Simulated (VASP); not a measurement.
# ZrHg3 in VASP: a series of runs

ZrHg3 is run at these levels: PBEsol; tasks: single point.

All numbers are computed with VASP 6.6.1; they aren't measurements. Logs are shortened: lines on timing, memory, paths and dates and some standing lists are left out, and cuts for length are marked.

**1. The cell of the first run**

Symmetry: R-3m, No. 166, trigonal system. The conventional cell has a = 6.235 Å, b = 6.235 Å, c = 7.410 Å, α = 90.00°, β = 90.00°, γ = 120.00°. Zr (site symmetry -3m) has 12 Hg at 3.06 to 3.12 Å within 4.0 Å. Within 4.0 Å of Hg (site symmetry 2/m) lie 4 Zr at 3.06 to 3.12 Å and 8 Hg at 3.06 to 3.12 Å.

**2. Single point, PBEsol (equal xy, yz and zx shear strains of -2 %)**

File INCAR:

```
PREC = Accurate
ENCUT = 520
EDIFF = 1E-6
ISMEAR = -1
SIGMA = 0.05
LREAL = False
LASPH = True
NELM = 100
ALGO = Normal
ISIF = 2
LWAVE = False
LCHARG = False
GGA = PS
NBANDS = 32
```

File KPOINTS:

```
regular mesh
0
Gamma
  8 8 8
```

File POSCAR:

```
ZrHg3
1.0
    4.3652000000     -0.0436520000     -0.0436520000
   -0.0436520000      4.3652000000     -0.0436520000
   -0.0436520000     -0.0436520000      4.3652000000
Zr Hg
1 3
Direct
    0.0000000000      0.0000000000      0.0000000000
    0.0000000000      0.5000000000      0.5000000000
    0.5000000000      0.0000000000      0.5000000000
    0.5000000000      0.5000000000      0.0000000000
```

Potentials or basis: VASP PAW PBE potentials, release 64 (Zr_sv, Hg).

On the command line:

```sh
$ cat potpaw_PBE.64/Zr_sv/POTCAR potpaw_PBE.64/Hg/POTCAR > POTCAR
$ mpirun -np 1 vasp_std > vasp.out
```

OUTCAR:

```text
PREC = Accurate
   ENCUT = 520
   EDIFF = 1E-6
   ISMEAR = -1
   LREAL = False
   LASPH = True
   NELM = 100
   ISIF = 2
   GGA = PS

 ion  position               nearest neighbor table
   1  0.000  0.000  0.000-   2 3.06   3 3.06   4 3.06   2 3.06   3 3.06   4 3.06   4 3.12   2 3.12
                             3 3.12   4 3.12   3 3.12   2 3.12
   2  0.000  0.500  0.500-   1 3.06   3 3.06   4 3.06   1 3.06   4 3.06   3 3.06   3 3.12   1 3.12
                             3 3.12   4 3.12   4 3.12   1 3.12
   3  0.500  0.000  0.500-   1 3.06   2 3.06   4 3.06   4 3.06   1 3.06   2 3.06   4 3.12   1 3.12
                             1 3.12   2 3.12   4 3.12   2 3.12
   4  0.500  0.500  0.000-   1 3.06   2 3.06   3 3.06   3 3.06   2 3.06   1 3.06   3 3.12   2 3.12
                             1 3.12   2 3.12   3 3.12   1 3.12

  LATTYP: Found a trigonal (rhomboedric) cell.
 ALAT       =     4.3656364982
 COS(alpha) =    -0.0198960208

  Lattice vectors:

 A1 = (   4.3652000000,  -0.0436520000,  -0.0436520000)
 A2 = (  -0.0436520000,   4.3652000000,  -0.0436520000)
 A3 = (  -0.0436520000,  -0.0436520000,   4.3652000000)

Analysis of symmetry for initial positions (statically):
=====================================================================
 Subroutine PRICEL returns:
 Original cell was already a primitive cell.

 Routine SETGRP: Setting up the symmetry group for a
 trigonal (rhombohedral) supercell.

 Subroutine GETGRP returns: Found 12 space group operations
 (whereof 12 operations were pure point group operations)
 out of a pool of 12 trial point group operations.

The static configuration has the point symmetry D_3d.

Analysis of symmetry for dynamics (positions and initial velocities):
=====================================================================
 Subroutine PRICEL returns:
 Original cell was already a primitive cell.

 Routine SETGRP: Setting up the symmetry group for a
 trigonal (rhombohedral) supercell.

 Subroutine GETGRP returns: Found 12 space group operations
 (whereof 12 operations were pure point group operations)
 out of a pool of 12 trial point group operations.

The dynamic configuration has the point symmetry D_3d.

 Subroutine INISYM returns: Found 12 space group operations
 (whereof 12 operations are pure point group operations),
 and found     1 'primitive' translations

----------------------------------------------------------------------------------------

                                     Primitive cell

  volume of cell :      83.1536

[... 88 lines left out ...]
   LSORBIT =      F    spin-orbit coupling
   LASPH  =      T    aspherical Exc in radial PAW
   ENCUT  =  520.0 eV  38.22 Ry    6.18 a.u.   8.12  8.12  8.12*2*pi/ulx,y,z
   NELM   =    100;   NELMIN=  2; NELMDL= -5     # of ELM steps
   EDIFF  = 0.1E-05   stopping-criterion for ELM
   LREAL  =      F    real-space projection
   EDIFFG = 0.1E-04   stopping-criterion for IOM
   NSW    =      0    number of steps for IOM
   IBRION =     -1    ionic relax: 0-MD 1-quasi-New 2-CG
   NFREE  =      0    steps in history (QN), initial steepest desc. (CG)
   ISIF   =      2    stress and relaxation
   ISYM   =      2    0-nonsym 1-usesym 2-fastsym
   POTIM  = 0.5000    time-step for ionic-motion
   TEBEG  =    0.0;   TEEND  =   0.0 temperature during run
   PSTRESS=    0.0 pullay stress
   NELECT =      48.0000    total number of electrons
   NUPDOWN=      -1.0000    fix difference up-down
   EMIN   =  10.00;   EMAX   =-10.00  energy-range for DOS
   EFERMI =   0.00;   METHOD = LEGACY
   ISMEAR =    -1;   SIGMA  =   0.05  broadening in eV -4-tet -1-fermi 0-gaus
   EFERMI_NEDOS =   21; number of points for ismear=-14 and -15
   IALGO  =     38    algorithm
   IMIX   =      4    mixing-type and parameters
     AMIX     =   0.40;   BMIX     =  1.00
     AMIX_MAG =   1.60;   BMIX_MAG =  1.00
  volume/ion in A,a.u.               =      20.79       140.29
  Fermi-wavevector in a.u.,A,eV,Ry     =   1.363101  2.575888 25.280242  1.858045
  Thomas-Fermi vector in A             =   2.489533
   LORBIT       =      0    0 simple, 1 ext, 2 COOP (PROOUT), +10 PAW based schemes
   GGA     = PS    functional components
   LHFCALC =     F    Hartree Fock is set to
   AEXX    =    0.0000 exact exchange contribution
   IVDW    =     0    specifies the selected vdW correction
   LEPSILON=     F    determine dielectric tensor
   LRPA    =     F    only Hartree local field effects (RPA)
 non-spin polarized calculation
  energy-cutoff  :      520.00
  volume of cell :       83.15
 maximum number of plane-waves:      2266
   NGX = 17   NGY = 17   NGZ = 17

 number of electron      47.9999984 magnetization

 Free energy of the ion-electron system (eV)
  ---------------------------------------------------
  ext. energy  EPLUGINS =         0.00000000
  ---------------------------------------------------
  free energy    TOTEN  =       -11.54307323 eV

  energy without entropy =      -11.51185296  energy(sigma->0) =      -11.52746310

 E-fermi :   5.3120     XC(G=0): -11.7814

 val. band max:        5.2950513469   @ k =   0.1250  -0.0000  -0.0000
 cond. band min:       5.3126834431   @ k =   0.2500   0.1250  -0.0000
 fundamental gap:      0.0176320962
 Fermi energy:         5.3120481939

 k-point     1 :       0.0000    0.0000    0.0000
  band No.  band energies     occupation
      1     -43.8910      2.00000
      2     -21.9356      2.00000
      3     -21.9356      2.00000
      4     -21.9283      2.00000
      5      -4.2528      2.00000
      6      -3.0881      2.00000
[... 829 lines left out ...]
     31      11.9461      0.00000
     32      12.5219      0.00000

 [... further k-points ...]
[... 5 lines left out ...]
  --------------------------------------------------------------------------------------
  -------------------------------------------------------------------------------------
  Total        0.2064659      0.2064659      0.2064659      0.4858936      0.4858936      0.4858936
  in kB        3.9781179      3.9781179      3.9781179      9.3620407      9.3620407      9.3620407
  external PRESSURE =       3.9781179 kB  Pullay stress =       0.0000000 kB

 VOLUME and BASIS-vectors are now :
 -----------------------------------------------------------------------------
  energy-cutoff  :      520.00
  volume of cell :       83.15
      direct lattice vectors                 reciprocal lattice vectors
     4.365200000 -0.043652000 -0.043652000     0.229130867  0.002314453  0.002314453
    -0.043652000  4.365200000 -0.043652000     0.002314453  0.229130867  0.002314453
    -0.043652000 -0.043652000  4.365200000     0.002314453  0.002314453  0.229130867

 POSITION                                       TOTAL-FORCE (eV/Angst)
 -----------------------------------------------------------------------------------
      0.00000      0.00000      0.00000         0.000000      0.000000      0.000000
     -0.04365      2.16077      2.16077         0.000000     -0.000000      0.000000
      2.16077     -0.04365      2.16077        -0.000000     -0.000000     -0.000000
      2.16077      2.16077     -0.04365        -0.000000      0.000000      0.000000
 -----------------------------------------------------------------------------------
    total drift:                                0.000000     -0.000000     -0.000000

  FREE ENERGIE OF THE ION-ELECTRON SYSTEM (eV)
  ---------------------------------------------------
  free  energy   TOTEN  =       -11.5430732347 eV

  energy  without entropy=      -11.5118529570  energy(sigma->0) =      -11.52746310
```

It took 57 s on 1 thread of Intel Xeon 6975P-C, shared host; peak memory 0.28 GiB.

What came out:

| Quantity | Value |
| --- | --- |
| Free energy | -11.5431 eV |
| Pressure | 0.4 GPa |
| Band gap on the k mesh | zero (band 24 reaches 6.11 eV, above the bottom of band 25 at 3.97 eV) |

Caveat: the cell differs from its parent crystal (equal xy, yz and zx shear strains of -2 %); the PAW data sets were made with another functional, which shifts forces and pressure a little; spin-orbit coupling is left out, which moves the levels of the heavy elements.

**3. Single point, PBEsol (equal xy, yz and zx shear strains of -1 %)**

File INCAR:

```
SYSTEM = ZrHg3
PREC = Accurate
ENCUT = 520
EDIFF = 1E-6
ISMEAR = -1
SIGMA = 0.05
LREAL = .False.
LASPH = .True.
NELM = 80
ALGO = Normal
ISIF = 2
LWAVE = .False.
LCHARG = .True.
GGA = PS
LELF = .True.
LVHAR = .True.
NBANDS = 32
```

File KPOINTS:

```
regular mesh
0
Gamma
  8 8 8
  0 0 0
```

File POSCAR:

```
ZrHg3
1.0
    4.3652000000     -0.0218260000     -0.0218260000
   -0.0218260000      4.3652000000     -0.0218260000
   -0.0218260000     -0.0218260000      4.3652000000
Zr Hg
1 3
Direct
    0.0000000000      0.0000000000      0.0000000000
    0.0000000000      0.5000000000      0.5000000000
    0.5000000000      0.0000000000      0.5000000000
    0.5000000000      0.5000000000      0.0000000000
```

Potentials or basis: VASP PAW PBE potentials, release 64 (Zr_sv, Hg).

On the command line:

```sh
$ cat potpaw_PBE.64/Zr_sv/POTCAR potpaw_PBE.64/Hg/POTCAR > POTCAR
$ mpirun -np 1 vasp_std > vasp.out
```

Run time: 59 s. Hardware: 1 thread of Intel Xeon 6975P-C, shared host; peak memory 0.28 GiB.

The run converged. Its results:

- Free energy: -11.5541 eV
- Pressure: 0.3 GPa
- Band gap on the k mesh: zero (band 24 reaches 6.11 eV, above the bottom of band 25 at 4.01 eV)

Stress tensor (GPa, compression positive):
```
0.29 0.46 0.46
0.46 0.29 0.46
0.46 0.46 0.29
```

Levels at points of the mesh, in eV from the Fermi level:
```
           k point  band 22  band 23  band 24  band 25  band 26  band 27
(0.00, 0.00, 0.00)    -0.90     0.04     0.04     0.10     2.18     2.19
(0.50, 0.00, 0.00)    -0.53    -0.49    -0.15     0.61     1.47     2.05
(0.50, 0.50, 0.00)    -3.51    -2.98     0.16     0.20     1.68     2.54
(0.50, 0.50, 0.50)    -2.55    -2.22    -1.30    -1.30    -1.18     2.26
```

Caveat: the cell differs from its parent crystal (equal xy, yz and zx shear strains of -1 %); the PAW data sets were made with another functional, which shifts forces and pressure a little; spin-orbit coupling is left out, which moves the levels of the heavy elements.

**4. Single point, PBEsol (equal xy, yz and zx shear strains of +1 %)**

File INCAR:

```
SYSTEM = ZrHg3
PREC = Accurate ; ENCUT = 520
EDIFF = 1E-7 ; ISMEAR = -1
SIGMA = 0.05 ; LREAL = .FALSE.
LASPH = .TRUE. ; NELM = 100
ALGO = Normal ; ISIF = 2
LWAVE = .FALSE. ; LCHARG = .TRUE.
GGA = PS ; LELF = .TRUE.
LVHAR = .TRUE. ; NBANDS = 32
```

File KPOINTS:

```
regular mesh
0
G
  8 8 8
  0 0 0
```

File POSCAR:

```
ZrHg3
1.0
    4.3652000000      0.0218260000      0.0218260000
    0.0218260000      4.3652000000      0.0218260000
    0.0218260000      0.0218260000      4.3652000000
Zr Hg
1 3
Direct
    0.0000000000      0.0000000000      0.0000000000
    0.0000000000      0.5000000000      0.5000000000
    0.5000000000      0.0000000000      0.5000000000
    0.5000000000      0.5000000000      0.0000000000
```

On the command line:

```sh
$ cat potpaw_PBE.64/Zr_sv/POTCAR potpaw_PBE.64/Hg/POTCAR > POTCAR
$ mpirun -np 1 vasp_std > vasp.out
```

Wall time 76 s (1 thread of Intel Xeon 6975P-C, shared host); peak memory 0.28 GiB.

It converged, with:

```
Free energy            : -11.5540 eV
Pressure               : 0.3 GPa
Band gap on the k mesh : zero (band 24 reaches 6.12 eV, above the bottom of band 25 at 4.09 eV)
```

Stress tensor (GPa, compression positive):
```
 0.30 -0.48 -0.48
-0.48  0.30 -0.48
-0.48 -0.48  0.30
```

Levels at points of the mesh, in eV from the Fermi level:
| k point | band 22 | band 23 | band 24 | band 25 | band 26 | band 27 |
| --- | --- | --- | --- | --- | --- | --- |
| (0.00, 0.00, 0.00) | -0.90 | 0.02 | 0.08 | 0.08 | 2.19 | 2.19 |
| (0.50, 0.00, 0.00) | -0.53 | -0.49 | -0.15 | 0.61 | 1.47 | 2.05 |
| (0.50, 0.50, 0.00) | -3.52 | -2.98 | 0.16 | 0.20 | 1.68 | 2.54 |
| (0.50, 0.50, 0.50) | -2.61 | -2.22 | -1.34 | -1.22 | -1.22 | 2.26 |

Caveat: the cell differs from its parent crystal (equal xy, yz and zx shear strains of +1 %); the PAW data sets were made with another functional, which shifts forces and pressure a little; spin-orbit coupling is left out, which moves the levels of the heavy elements.

**5. Single point, PBEsol (equal xy, yz and zx shear strains of +2 %)**

File INCAR:

```
SYSTEM = ZrHg3
PREC     = Accurate       ! precision mode
ENCUT    = 520            ! plane-wave cutoff, eV
EDIFF    = 1E-6           ! SCF threshold, eV
ISMEAR   = -1             ! smearing method
SIGMA    = 0.05           ! smearing width, eV
LREAL    = .False.        ! projectors in reciprocal space
LASPH    = .True.         ! aspherical terms in the spheres
NELM     = 80             ! most SCF steps
ALGO     = Normal         ! electronic algorithm
ISIF     = 2              ! what is computed and relaxed
LWAVE    = .False.        ! write WAVECAR
LCHARG   = .False.        ! write CHGCAR
GGA      = PS             ! functional
NBANDS   = 32             ! bands
```

File KPOINTS:

```
Automatic mesh
0
Gamma
  8 8 8
  0 0 0
```

File POSCAR:

```
ZrHg3
1.0
    4.3652000000      0.0436520000      0.0436520000
    0.0436520000      4.3652000000      0.0436520000
    0.0436520000      0.0436520000      4.3652000000
Zr Hg
1 3
Direct
    0.0000000000      0.0000000000      0.0000000000
    0.0000000000      0.5000000000      0.5000000000
    0.5000000000      0.0000000000      0.5000000000
    0.5000000000      0.5000000000      0.0000000000
```

On the command line:

```sh
$ cat potpaw_PBE.64/Zr_sv/POTCAR potpaw_PBE.64/Hg/POTCAR > POTCAR
$ mpirun -np 1 vasp_std > vasp.out
```

Wall time 82 s (1 thread of Intel Xeon 6975P-C, shared host); peak memory 0.28 GiB.

Results (log left out):

| Property | Result |
| --- | --- |
| Free energy | -11.5427 eV |
| Pressure | 0.4 GPa |
| Band gap on the k mesh | zero (band 24 reaches 6.12 eV, above the bottom of band 25 at 4.13 eV) |

Stress tensor (GPa, compression positive):
```
 0.40 -0.99 -0.99
-0.99  0.40 -0.99
-0.99 -0.99  0.40
```

Levels at points of the mesh, in eV from the Fermi level:
```csv
k point,band 21,band 22,band 23,band 24,band 25,band 26,band 27,band 28
"(0.00, 0.00, 0.00)",-0.90,-0.90,-0.01,0.10,0.10,2.18,2.18,2.19
"(0.50, 0.00, 0.00)",-5.70,-0.56,-0.47,-0.15,0.61,1.47,2.05,4.35
"(0.50, 0.50, 0.00)",-3.72,-3.45,-2.98,0.13,0.22,1.69,2.53,2.91
"(0.50, 0.50, 0.50)",-2.55,-2.55,-2.23,-1.41,-1.18,-1.18,2.26,2.26
```

Caveat: the cell differs from its parent crystal (equal xy, yz and zx shear strains of +2 %); the PAW data sets were made with another functional, which shifts forces and pressure a little; spin-orbit coupling is left out, which moves the levels of the heavy elements.

[end of part 1 of 2]
